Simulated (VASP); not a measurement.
# CaAl2Ge2 (P-3m1) in VASP: notebook

CaAl2Ge2 is run at these levels: PBEsol; tasks: single point.

All numbers are computed with VASP 6.6.1; they aren't measurements. Logs are shortened: lines on timing, memory, paths and dates and some standing lists are left out, and cuts for length are marked.

## Step 1: The cell of the first run

Symmetry: P-3m1, No. 164, trigonal system. Conventional cell: a = 4.095 Å, b = 4.095 Å, c = 6.842 Å, α = 90.00°, β = 90.00°, γ = 120.00°. Within 3.9 Å of Ca (site symmetry -3m) lie 6 Ge at 2.93 Å and 6 Al at 3.46 Å. Within 3.3 Å of Al (site symmetry 3m) lie 4 Ge at 2.50 to 2.59 Å and 3 Al at 2.96 Å. Ge (site symmetry 3m) has 4 Al at 2.50 to 2.59 Å and 3 Ca at 2.93 Å within 3.3 Å.

## Step 2: Single point, PBEsol (19.87 Å³/atom)

INCAR reads:

```
SYSTEM = CaAl2Ge2
ALGO = Fast
EDIFF = 1E-7
ENCUT = 520
GGA = PS
ISIF = 2
ISMEAR = 0
LASPH = .True.
LCHARG = .False.
LREAL = .False.
LWAVE = .False.
NBANDS = 30
NELM = 80
PREC = Accurate
SIGMA = 0.1
```

KPOINTS reads:

```
k-points
0
Gamma
  12 12 6
  0 0 0
```

POSCAR reads:

```
CaAl2Ge2
1.0
    4.0947552842      0.0000000000      0.0000000000
   -2.0473776421      3.5461620984      0.0000000000
    0.0000000000      0.0000000000      6.8420617352
Ca Al Ge
1 2 2
Direct
    0.0000000000      0.0000000000      0.0000000000
    0.3333333333      0.6666666667      0.6305810031
    0.6666666667      0.3333333333      0.3694189969
    0.3333333333      0.6666666667      0.2523828277
    0.6666666667      0.3333333333      0.7476171723
```

Potentials or basis: VASP PAW PBE potentials, release 64 (Ca_sv, Al, Ge_d).

The run is started by

```
cat potpaw_PBE.64/Ca_sv/POTCAR potpaw_PBE.64/Al/POTCAR potpaw_PBE.64/Ge_d/POTCAR > POTCAR
mpirun -np 1 vasp_std > vasp.out
```

OUTCAR:

```text
SYSTEM = CaAl2Ge2
   EDIFF = 1E-7
   ENCUT = 520
   GGA = PS
   ISIF = 2
   ISMEAR = 0
   LASPH = .True.
   LREAL = .False.
   NELM = 80
   PREC = Accurate

 ion  position               nearest neighbor table
   1  0.000  0.000  0.000-   4 2.93   5 2.93   5 2.93   4 2.93   5 2.93   4 2.93
   2  0.333  0.667  0.631-   5 2.50   5 2.50   5 2.50   4 2.59   3 2.96   3 2.96   3 2.96
   3  0.667  0.333  0.369-   4 2.50   4 2.50   4 2.50   5 2.59   2 2.96   2 2.96   2 2.96
   4  0.333  0.667  0.252-   3 2.50   3 2.50   3 2.50   2 2.59   1 2.93   1 2.93   1 2.93
   5  0.667  0.333  0.748-   2 2.50   2 2.50   2 2.50   3 2.59   1 2.93   1 2.93   1 2.93

  LATTYP: Found a hexagonal cell.
 ALAT       =     4.0947552842
 C/A-ratio  =     1.6709330010

  Lattice vectors:

 A1 = (   4.0947552842,   0.0000000000,   0.0000000000)
 A2 = (  -2.0473776421,   3.5461620984,   0.0000000000)
 A3 = (   0.0000000000,   0.0000000000,   6.8420617352)

Analysis of symmetry for initial positions (statically):
=====================================================================
 Subroutine PRICEL returns:
 Original cell was already a primitive cell.

 Routine SETGRP: Setting up the symmetry group for a
 hexagonal supercell.

 Subroutine GETGRP returns: Found 12 space group operations
 (whereof 12 operations were pure point group operations)
 out of a pool of 24 trial point group operations.

The static configuration has the point symmetry D_3d.

Analysis of symmetry for dynamics (positions and initial velocities):
=====================================================================
 Subroutine PRICEL returns:
 Original cell was already a primitive cell.

 Routine SETGRP: Setting up the symmetry group for a
 hexagonal supercell.

 Subroutine GETGRP returns: Found 12 space group operations
 (whereof 12 operations were pure point group operations)
 out of a pool of 24 trial point group operations.

The dynamic configuration has the point symmetry D_3d.

 Subroutine INISYM returns: Found 12 space group operations
 (whereof 12 operations are pure point group operations),
 and found     1 'primitive' translations

----------------------------------------------------------------------------------------

                                     Primitive cell

  volume of cell :      99.3513

[... 88 lines left out ...]
   ISPIN  =      1    spin polarized calculation?
   LNONCOLLINEAR =      F non collinear calculations
   LSORBIT =      F    spin-orbit coupling
   LASPH  =      T    aspherical Exc in radial PAW
   ENCUT  =  520.0 eV  38.22 Ry    6.18 a.u.   7.61  7.61 12.72*2*pi/ulx,y,z
   NELM   =     80;   NELMIN=  2; NELMDL= -5     # of ELM steps
   EDIFF  = 0.1E-06   stopping-criterion for ELM
   LREAL  =      F    real-space projection
   EDIFFG = 0.1E-05   stopping-criterion for IOM
   NSW    =      0    number of steps for IOM
   IBRION =     -1    ionic relax: 0-MD 1-quasi-New 2-CG
   NFREE  =      0    steps in history (QN), initial steepest desc. (CG)
   ISIF   =      2    stress and relaxation
   ISYM   =      2    0-nonsym 1-usesym 2-fastsym
   POTIM  = 0.5000    time-step for ionic-motion
   TEBEG  =    0.0;   TEEND  =   0.0 temperature during run
   PSTRESS=    0.0 pullay stress
   NELECT =      44.0000    total number of electrons
   NUPDOWN=      -1.0000    fix difference up-down
   EMIN   =  10.00;   EMAX   =-10.00  energy-range for DOS
   EFERMI =   0.00;   METHOD = LEGACY
   ISMEAR =     0;   SIGMA  =   0.10  broadening in eV -4-tet -1-fermi 0-gaus
   EFERMI_NEDOS =   21; number of points for ismear=-14 and -15
   IALGO  =     68    algorithm
   IMIX   =      4    mixing-type and parameters
     AMIX     =   0.40;   BMIX     =  1.00
     AMIX_MAG =   1.60;   BMIX_MAG =  1.00
  volume/ion in A,a.u.               =      19.87       134.09
  Fermi-wavevector in a.u.,A,eV,Ry     =   1.247866  2.358124 21.186571  1.557169
  Thomas-Fermi vector in A             =   2.381978
   LORBIT       =      0    0 simple, 1 ext, 2 COOP (PROOUT), +10 PAW based schemes
   GGA     = PS    functional components
   LHFCALC =     F    Hartree Fock is set to
   AEXX    =    0.0000 exact exchange contribution
   IVDW    =     0    specifies the selected vdW correction
   LEPSILON=     F    determine dielectric tensor
   LRPA    =     F    only Hartree local field effects (RPA)
 non-spin polarized calculation
 RMM-DIIS sequential band-by-band and
 Gauss-broadening in eV      SIGMA  =   0.10
  energy-cutoff  :      520.00
  volume of cell :       99.35
 maximum number of plane-waves:      2714
   NGX = 15   NGY = 15   NGZ = 25

 number of electron      43.9999968 magnetization

 Free energy of the ion-electron system (eV)
  ---------------------------------------------------
  ext. energy  EPLUGINS =         0.00000000
  ---------------------------------------------------
  free energy    TOTEN  =       -22.15816567 eV

  energy without entropy =      -22.15627690  energy(sigma->0) =      -22.15722129

 E-fermi :   5.8911     XC(G=0): -10.2314

 val. band max:        5.8251819282   @ k =   0.0000   0.4167   0.1667
 cond. band min:       5.9070674828   @ k =   0.5000   0.0000   0.3333
 fundamental gap:      0.0818855546
 Fermi energy:         5.8910780043

 k-point     1 :       0.0000    0.0000    0.0000
  band No.  band energies     occupation
      1     -34.6027      2.00000
      2     -18.0417      2.00000
      3     -18.0417      2.00000
      4     -18.0373      2.00000
      5     -18.0373      2.00000
      6     -18.0303      2.00000
[... 781 lines left out ...]
     29       9.6383      0.00000
     30      10.5952      0.00000

 [... further k-points ...]
[... 5 lines left out ...]
  --------------------------------------------------------------------------------------
  -------------------------------------------------------------------------------------
  Total        2.6845456      2.6845456      2.6640171      0.0000000     -0.0000000      0.0000000
  in kB       43.2920200     43.2920200     42.9609683      0.0000000     -0.0000000      0.0000000
  external PRESSURE =      43.1816694 kB  Pullay stress =       0.0000000 kB

 VOLUME and BASIS-vectors are now :
 -----------------------------------------------------------------------------
  energy-cutoff  :      520.00
  volume of cell :       99.35
      direct lattice vectors                 reciprocal lattice vectors
     4.094755284  0.000000000  0.000000000     0.244214838  0.140997503  0.000000000
    -2.047377642  3.546162098  0.000000000     0.000000000  0.281995005  0.000000000
     0.000000000  0.000000000  6.842061735     0.000000000  0.000000000  0.146154776

 POSITION                                       TOTAL-FORCE (eV/Angst)
 -----------------------------------------------------------------------------------
      0.00000      0.00000      0.00000        -0.000000      0.000000      0.000000
     -0.00000      2.36411      4.31447        -0.000000     -0.000000     -0.005911
      2.04738      1.18205      2.52759        -0.000000      0.000000      0.005911
     -0.00000      2.36411      1.72682         0.000000      0.000000      0.015507
      2.04738      1.18205      5.11524         0.000000     -0.000000     -0.015507
 -----------------------------------------------------------------------------------
    total drift:                               -0.000000      0.000000     -0.000000

  FREE ENERGIE OF THE ION-ELECTRON SYSTEM (eV)
  ---------------------------------------------------
  free  energy   TOTEN  =       -22.1581656720 eV

  energy  without entropy=      -22.1562769001  energy(sigma->0) =      -22.15722129
```

Run time: 20 min. Hardware: 1 thread of Intel Xeon Platinum 8259CL at 2.50GHz (Skylake/Cascade Lake), shared host; peak memory 0.42 GiB.

What came out:

- Free energy: -22.1582 eV
- Pressure: 4.3 GPa
- Largest force: 0.016 eV/Å
- Band gap on the k mesh: zero (bands 22 and 23 overlap by 0.58 eV)

Forces on the atoms (eV/Å):
```
Ca   0.000  0.000  0.000
Al   0.000  0.000 -0.006
Al   0.000  0.000  0.006
Ge   0.000  0.000  0.016
Ge   0.000  0.000 -0.016
```

Caveat: the cell stands under pressure; the PAW data sets were made with another functional, which shifts forces and pressure a little.

## Step 3: Single point, PBEsol (20.50 Å³/atom)

This run uses another cell than the first one, of 20.50 Å³/atom.

INCAR reads:

```
SYSTEM = CaAl2Ge2
ALGO = Fast
EDIFF = 1E-6
ENCUT = 520
GGA = PS
ISIF = 2
ISMEAR = 0
LASPH = .True.
LCHARG = .True.
LELF = .True.
LREAL = .False.
LVHAR = .True.
LWAVE = .False.
NBANDS = 30
NELM = 80
PREC = Accurate
SIGMA = 0.1
```

KPOINTS is that of step 2.

POSCAR reads:

```
CaAl2Ge2
1.0
    4.1295794991      0.0000000000      0.0000000000
   -2.0647897495      3.5763207532      0.0000000000
    0.0000000000      0.0000000000      6.9418481720
Ca Al Ge
1 2 2
Direct
    0.0000000000      0.0000000000      0.0000000000
    0.3333333333      0.6666666667      0.6300697886
    0.6666666667      0.3333333333      0.3699302114
    0.3333333333      0.6666666667      0.2546007146
    0.6666666667      0.3333333333      0.7453992854
```

Potentials or basis: VASP PAW PBE potentials, release 64 (Ca_sv, Al, Ge_d).

The run is started by

```
cat potpaw_PBE.64/Ca_sv/POTCAR potpaw_PBE.64/Al/POTCAR potpaw_PBE.64/Ge_d/POTCAR > POTCAR
mpirun -np 1 vasp_std > vasp.out
```

Wall time 16 min (1 thread of Intel Xeon Platinum 8259CL at 2.50GHz (Skylake/Cascade Lake), shared host); peak memory 0.44 GiB.

Results (log left out):

| Property | Result |
| --- | --- |
| Free energy | -22.2217 eV |
| Pressure | 2.0 GPa |
| Largest force | 0.013 eV/Å |
| Band gap on the k mesh | zero (bands 22 and 23 overlap by 0.54 eV) |

Forces in eV/Å, atoms in the order of the input:
```
Ca   0.000  0.000  0.000
Al   0.000  0.000 -0.005
Al   0.000  0.000  0.005
Ge   0.000  0.000  0.013
Ge   0.000  0.000 -0.013
```

Levels at points of the mesh, in eV from the Fermi level:
```tsv
k point	band 18	band 19	band 20	band 21	band 22	band 23	band 24	band 25	band 26	band 27
(0.00, 0.00, 0.00)	-1.44	-1.44	0.08	0.32	0.32	0.81	1.61	2.24	2.24	2.47
(0.50, 0.00, 0.00)	-4.91	-3.20	-2.55	-2.38	-1.35	-0.23	2.31	2.50	3.67	3.92
(0.00, 0.00, 0.50)	-2.54	-1.03	-1.03	-0.58	-0.58	0.53	1.93	1.95	1.95	3.89
(0.50, 0.00, 0.50)	-5.63	-2.66	-2.54	-1.10	-1.09	0.44	0.50	1.48	2.14	2.91
```

Caveat: the PAW data sets were made with another functional, which shifts forces and pressure a little.

## Step 4: Single point, PBEsol

This run uses another cell than the first one, of 21.14 Å³/atom.

INCAR reads:

```
PREC     = Accurate       # precision mode
ENCUT    = 520            # plane-wave cutoff, eV
EDIFF    = 1E-6           # SCF threshold, eV
ISMEAR   = 0              # smearing method
SIGMA    = 0.1            # smearing width, eV
LREAL    = False          # projectors in reciprocal space
LASPH    = True           # aspherical terms in the spheres
NELM     = 60             # most SCF steps
ALGO     = Fast           # electronic algorithm
ISIF     = 2              # what is computed and relaxed
LWAVE    = False          # write WAVECAR
LCHARG   = False          # write CHGCAR
GGA      = PS             # functional
NBANDS   = 30             # bands
```

KPOINTS reads:

```
regular mesh
0
Gamma
  12 12 6
```

POSCAR reads:

```
CaAl2Ge2
1.0
    4.1645480423      0.0000000000      0.0000000000
   -2.0822740212      3.6066044000      0.0000000000
    0.0000000000      0.0000000000      7.0368660799
Ca Al Ge
1 2 2
Direct
    0.0000000000      0.0000000000      0.0000000000
    0.3333333333      0.6666666667      0.6295830805
    0.6666666667      0.3333333333      0.3704169195
    0.3333333333      0.6666666667      0.2568504560
    0.6666666667      0.3333333333      0.7431495440
```

The run is started by

```
cat potpaw_PBE.64/Ca_sv/POTCAR potpaw_PBE.64/Al/POTCAR potpaw_PBE.64/Ge_d/POTCAR > POTCAR
mpirun -np 1 vasp_std > vasp.out
```

Run time: 12 min. Hardware: 1 thread of Intel Xeon Platinum 8259CL at 2.50GHz (Skylake/Cascade Lake), shared host; peak memory 0.45 GiB.

It converged, with:

```yaml
Free_energy: -22.2427 eV
Pressure: 0.0 GPa
Largest_force: 0.007 eV/Å
Band_gap_on_the_k_mesh: zero (bands 22 and 23 overlap by 0.52 eV)
```

Forces on the atoms (eV/Å):
```
Ca   0.000  0.000  0.000
Al   0.000  0.000 -0.001
Al   0.000  0.000  0.001
Ge   0.000  0.000  0.007
Ge   0.000  0.000 -0.007
```

Levels at points of the mesh, in eV from the Fermi level:
```tsv
k point	band 20	band 21	band 22	band 23	band 24	band 25
(0.00, 0.00, 0.00)	-0.02	0.30	0.30	0.72	1.56	2.22
(0.50, 0.00, 0.00)	-2.51	-2.31	-1.31	-0.22	2.23	2.41
(0.00, 0.00, 0.50)	-1.02	-0.53	-0.53	0.40	1.83	1.95
(0.50, 0.00, 0.50)	-2.51	-1.10	-1.09	0.43	0.54	1.41
```

Caveat: the PAW data sets were made with another functional, which shifts forces and pressure a little.

## Step 5: Summary

```tsv
cell	further INCAR settings	gap on the mesh (eV)	pressure (GPa)	largest force (eV/Å)
a = 4.095, b = 4.095, c = 6.842 Å, angles 90.0, 90.0, 120.0°, 5 atoms, atomic positions A	ALGO = Fast; EDIFF = 1e-07; NBANDS = 30	none	4.3	0.02
a = 4.130, b = 4.130, c = 6.942 Å, angles 90.0, 90.0, 120.0°, 5 atoms, atomic positions B	ALGO = Fast; EDIFF = 1e-06; NBANDS = 30	none	2.0	0.01
a = 4.165, b = 4.165, c = 7.037 Å, angles 90.0, 90.0, 120.0°, 5 atoms, atomic positions C	ALGO = Fast; EDIFF = 1e-06; NBANDS = 30	none	0.0	0.01
```

Alike in all rows: task single point; level PBEsol; potentials or basis VASP PAW PBE potentials, release 64 (Ca_sv, Al, Ge_d); no spin polarisation; k mesh 12 × 12 × 6; cutoff (eV) 520; smearing gaussian 0.1 eV.

Caveats: the PAW data sets were made with another functional, which shifts forces and pressure a little; the cell stands under pressure (at least some runs).

Total energies depend on the potentials used, so only differences within one code and one set of settings carry meaning.
